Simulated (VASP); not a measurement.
# TiHg in VASP: a series of runs, part 3 of 3

VASP 6.6.1. Earlier steps stand in the parts before.

## (4) Single point, PBEsol (one atom moved)

Input file INCAR:

```
ALGO = Normal ; EDIFF = 1E-6
ENCUT = 520 ; GGA = PS
ISIF = 2 ; ISMEAR = 0
LASPH = T ; LCHARG = F
LREAL = F ; LWAVE = F
NBANDS = 19 ; NELM = 100
PREC = Accurate ; SIGMA = 0.1
```

Input file KPOINTS:

```
k-points
0
Gamma
  12 12 10
```

Input file POSCAR:

```
TiHg
1.0
    3.0090000000      0.0000000000      0.0000000000
    0.0000000000      3.0090000000      0.0000000000
    0.0000000000      0.0000000000      4.0410000000
Ti Hg
1 1
Direct
    0.5072549020      0.5290096378      0.4994531057
    0.0000000000      0.0000000000      0.0000000000
```

Potentials or basis: VASP PAW PBE potentials, release 64 (Ti_sv, Hg).

On the command line:

```bash
$ cat potpaw_PBE.64/Ti_sv/POTCAR potpaw_PBE.64/Hg/POTCAR > POTCAR
$ mpirun -np 1 vasp_std > vasp.out
```

OUTCAR:

```text
EDIFF = 1E-6
   ENCUT = 520
   GGA = PS
   ISIF = 2
   ISMEAR = 0
   LASPH = T
   LREAL = F
   NELM = 100
   PREC = Accurate

 ion  position               nearest neighbor table
   1  0.507  0.529  0.499-   2 2.88   2 2.88   2 2.90   2 2.90   2 2.97   2 2.97   2 2.99   2 2.99

   2  0.000  0.000  0.000-   1 2.88   1 2.88   1 2.90   1 2.90   1 2.97   1 2.97   1 2.99   1 2.99

  LATTYP: Found a simple tetragonal cell.
 ALAT       =     3.0090000000
 C/A-ratio  =     1.3429710867

  Lattice vectors:

 A1 = (   3.0090000000,   0.0000000000,   0.0000000000)
 A2 = (   0.0000000000,   3.0090000000,   0.0000000000)
 A3 = (   0.0000000000,   0.0000000000,   4.0410000000)

Analysis of symmetry for initial positions (statically):
=====================================================================
 Subroutine PRICEL returns:
 Original cell was already a primitive cell.

 Routine SETGRP: Setting up the symmetry group for a
 simple tetragonal supercell.

 Subroutine GETGRP returns: Found  1 space group operations
 (whereof  1 operations were pure point group operations)
 out of a pool of 16 trial point group operations.

The static configuration has the point symmetry C_1 .

Analysis of symmetry for dynamics (positions and initial velocities):
=====================================================================
 Subroutine PRICEL returns:
 Original cell was already a primitive cell.

 Routine SETGRP: Setting up the symmetry group for a
 simple tetragonal supercell.

 Subroutine GETGRP returns: Found  1 space group operations
 (whereof  1 operations were pure point group operations)
 out of a pool of 16 trial point group operations.

The dynamic configuration has the point symmetry C_1 .

 Subroutine INISYM returns: Found  1 space group operations
 (whereof  1 operations are pure point group operations),
 and found     1 'primitive' translations

----------------------------------------------------------------------------------------

                                     Primitive cell

  volume of cell :      36.5875

  direct lattice vectors                    reciprocal lattice vectors
     3.009000000  0.000000000  0.000000000     0.332336324  0.000000000  0.000000000
     0.000000000  3.009000000  0.000000000     0.000000000  0.332336324  0.000000000
     0.000000000  0.000000000  4.041000000     0.000000000  0.000000000  0.247463499

  length of vectors
     3.009000000  3.009000000  4.041000000     0.332336324  0.332336324  0.247463499

  position of ions in fractional coordinates (direct lattice)
     0.507254902  0.529009638  0.499453106
     0.000000000  0.000000000  0.000000000

  ion indices of the primitive-cell ions
   primitive index   ion index
                 1           1
                 2           2

----------------------------------------------------------------------------------------

 KPOINTS: k-points

Automatic generation of k-mesh.
 Grid dimensions read from file:
 generate k-points for:   12   12   10

 Generating k-lattice:

  Cartesian coordinates                     Fractional coordinates (reciprocal lattice)
     0.027694694  0.000000000  0.000000000     0.083333333  0.000000000  0.000000000
     0.000000000  0.027694694  0.000000000     0.000000000  0.083333333  0.000000000
     0.000000000  0.000000000  0.024746350     0.000000000  0.000000000  0.100000000

  Length of vectors
     0.027694694  0.027694694  0.024746350

  Shift w.r.t. Gamma in fractional coordinates (k-lattice)
     0.000000000  0.000000000  0.000000000

 Subroutine IBZKPT returns following result:
 ===========================================

 Found    724 irreducible k-points:

 Following reciprocal coordinates:
            Coordinates               Weight
  0.000000  0.000000  0.000000      1.000000
  0.083333  0.000000  0.000000      2.000000
  0.000000  0.083333  0.000000      2.000000
  0.166667  0.000000  0.000000      2.000000
  0.000000  0.166667  0.000000      2.000000
  0.250000  0.000000  0.000000      2.000000
[... 16 lines left out ...]
  0.083333  0.250000  0.000000      2.000000
  0.333333  0.083333  0.000000      2.000000
 [... further k-points ...]
   k-points           NKPTS =    724   k-points in BZ     NKDIM =    724   number of bands    NBANDS=     19
   number of dos      NEDOS =    301   number of ions     NIONS =      2
   total plane-waves  NPLWV =  17280
   dimension x,y,z NGX =    24 NGY =   24 NGZ =   30
   dimension x,y,z NGXF=    48 NGYF=   48 NGZF=   60
   ions per type =               1   1
   NGX,Y,Z   is equivalent  to a cutoff of  13.26, 13.26, 12.34 a.u.
   NGXF,Y,Z  is equivalent  to a cutoff of  26.52, 26.52, 24.68 a.u.
 SYSTEM =  unknown system
   PREC   = accura    normal or accurate (medium, high low for compatibility)
   ISTART =      0    job   : 0-new  1-cont  2-samecut
   ICHARG =      2    charge: 1-file 2-atom 10-const
   ISPIN  =      1    spin polarized calculation?
   LNONCOLLINEAR =      F non collinear calculations
   LSORBIT =      F    spin-orbit coupling
   LASPH  =      T    aspherical Exc in radial PAW
   ENCUT  =  520.0 eV  38.22 Ry    6.18 a.u.   5.59  5.59  7.51*2*pi/ulx,y,z
   NELM   =    100;   NELMIN=  2; NELMDL= -5     # of ELM steps
   EDIFF  = 0.1E-05   stopping-criterion for ELM
   LREAL  =      F    real-space projection
   EDIFFG = 0.1E-04   stopping-criterion for IOM
   NSW    =      0    number of steps for IOM
   IBRION =     -1    ionic relax: 0-MD 1-quasi-New 2-CG
   NFREE  =      0    steps in history (QN), initial steepest desc. (CG)
   ISIF   =      2    stress and relaxation
   ISYM   =      2    0-nonsym 1-usesym 2-fastsym
   POTIM  = 0.5000    time-step for ionic-motion
   TEBEG  =    0.0;   TEEND  =   0.0 temperature during run
   PSTRESS=    0.0 pullay stress
   NELECT =      24.0000    total number of electrons
   NUPDOWN=      -1.0000    fix difference up-down
   EMIN   =  10.00;   EMAX   =-10.00  energy-range for DOS
   EFERMI =   0.00;   METHOD = LEGACY
   ISMEAR =     0;   SIGMA  =   0.10  broadening in eV -4-tet -1-fermi 0-gaus
   EFERMI_NEDOS =   21; number of points for ismear=-14 and -15
   IALGO  =     38    algorithm
   IMIX   =      4    mixing-type and parameters
     AMIX     =   0.40;   BMIX     =  1.00
     AMIX_MAG =   1.60;   BMIX_MAG =  1.00
  volume/ion in A,a.u.               =      18.29       123.45
  Fermi-wavevector in a.u.,A,eV,Ry     =   1.422441  2.688023 27.529178  2.023338
  Thomas-Fermi vector in A             =   2.543144
   LORBIT       =      0    0 simple, 1 ext, 2 COOP (PROOUT), +10 PAW based schemes
   GGA     = PS    functional components
   LHFCALC =     F    Hartree Fock is set to
   AEXX    =    0.0000 exact exchange contribution
   IVDW    =     0    specifies the selected vdW correction
   LEPSILON=     F    determine dielectric tensor
   LRPA    =     F    only Hartree local field effects (RPA)
 non-spin polarized calculation
 Gauss-broadening in eV      SIGMA  =   0.10
  energy-cutoff  :      520.00
  volume of cell :       36.59
 maximum number of plane-waves:      1015
   NGX = 11   NGY = 11   NGZ = 15

 number of electron      24.0000007 magnetization

 Free energy of the ion-electron system (eV)
  ---------------------------------------------------
  ext. energy  EPLUGINS =         0.00000000
  ---------------------------------------------------
  free energy    TOTEN  =        -9.14569647 eV

  energy without entropy =       -9.13154477  energy(sigma->0) =       -9.13862062

 E-fermi :   6.2630     XC(G=0): -11.9449

 val. band max:        6.2622351434   @ k =   0.0000   0.3333   0.4000
 cond. band min:       6.2655863929   @ k =  -0.3333  -0.2500   0.1000
 fundamental gap:      0.0033512496
 Fermi energy:         6.2630199456

 k-point     1 :       0.0000    0.0000    0.0000
  band No.  band energies     occupation
      1     -50.5785      2.00000
      2     -27.0784      2.00000
      3     -26.7250      2.00000
      4     -26.7229      2.00000
      5      -3.1331      2.00000
      6      -2.2688      2.00000
[... 11 lines left out ...]
     18      14.9380      0.00000
     19      14.9844      0.00000

 k-point     2 :       0.0833    0.0000    0.0000
  band No.  band energies     occupation
      1     -50.5766      2.00000
      2     -27.0766      2.00000
      3     -26.7431      2.00000
      4     -26.7214      2.00000
      5      -2.9908      2.00000
      6      -2.2029      2.00000
[... 476 lines left out ...]
 k-point    24 :       0.3333    0.0833    0.0000
  band No.  band energies     occupation
      1     -50.5558      2.00000
      2     -27.0571      2.00000
      3     -26.9233      2.00000
      4     -26.7235      2.00000
      5      -2.0040      2.00000
      6      -1.3820      2.00000
[... 11 lines left out ...]
     18      13.9769      0.00000
     19      17.2086      0.00000

 [... further k-points ...]
[... 5 lines left out ...]
  --------------------------------------------------------------------------------------
  -------------------------------------------------------------------------------------
  Total       -0.5124794     -0.5308394     -0.4665629      0.0129801     -0.0035353     -0.0008970
  in kB      -22.4415971    -23.2455880    -20.4309012      0.5684017     -0.1548100     -0.0392805
  external PRESSURE =     -22.0393621 kB  Pullay stress =       0.0000000 kB

 VOLUME and BASIS-vectors are now :
 -----------------------------------------------------------------------------
  energy-cutoff  :      520.00
  volume of cell :       36.59
      direct lattice vectors                 reciprocal lattice vectors
     3.009000000  0.000000000  0.000000000     0.332336324  0.000000000  0.000000000
     0.000000000  3.009000000  0.000000000     0.000000000  0.332336324  0.000000000
     0.000000000  0.000000000  4.041000000     0.000000000  0.000000000  0.247463499

 POSITION                                       TOTAL-FORCE (eV/Angst)
 -----------------------------------------------------------------------------------
      1.52633      1.59179      2.01829        -0.065271     -0.257598      0.010551
      0.00000      0.00000      0.00000         0.065271      0.257598     -0.010551
 -----------------------------------------------------------------------------------
    total drift:                                0.000135      0.000071      0.000052

  FREE ENERGIE OF THE ION-ELECTRON SYSTEM (eV)
  ---------------------------------------------------
  free  energy   TOTEN  =        -9.1456964694 eV

  energy  without entropy=       -9.1315447691  energy(sigma->0) =       -9.13862062
```

Run time: 4.5 min. Hardware: 1 thread of AMD EPYC 9R14 (Zen 4), shared host; peak memory 0.55 GiB.

What came out:

```
Free energy            : -9.1457 eV
Pressure               : -2.2 GPa
Largest force          : 0.266 eV/Å
Band gap on the k mesh : zero (bands 12 and 13 overlap by 1.03 eV)
```

Forces in eV/Å, atoms in the order of the input:
```
Ti  -0.065 -0.258  0.011
Hg   0.065  0.258 -0.011
```

Caveat: the cell differs from its parent crystal (one atom moved); the PAW data sets were made with another functional, which shifts forces and pressure a little; spin-orbit coupling is left out, which moves the levels of the heavy elements.

## (5) Overview

```tsv
cell	k mesh	gap on the mesh (eV)	pressure (GPa)
a = 2.904, b = 2.904, c = 4.264 Å, 2 atoms, strained	14 × 14 × 10	none	-0.6
a = 3.049, b = 3.049, c = 4.216 Å, 2 atoms, strained	14 × 14 × 10	none	-9.0
a = 3.009, b = 3.009, c = 4.041 Å, 2 atoms, one atom moved	12 × 12 × 10	none	-2.2
```

Alike in all rows: task single point; level PBEsol; potentials or basis VASP PAW PBE potentials, release 64 (Ti_sv, Hg); no spin polarisation; cutoff (eV) 520; smearing gaussian 0.1 eV.

Caveats: the PAW data sets were made with another functional, which shifts forces and pressure a little; spin-orbit coupling is left out, which moves the levels of the heavy elements; the stress differs along the axes, from -4 to 1 GPa (at least some runs); the cell stands under tension (at least some runs).

Total energies depend on the potentials used, so only differences within one code and one set of settings carry meaning.
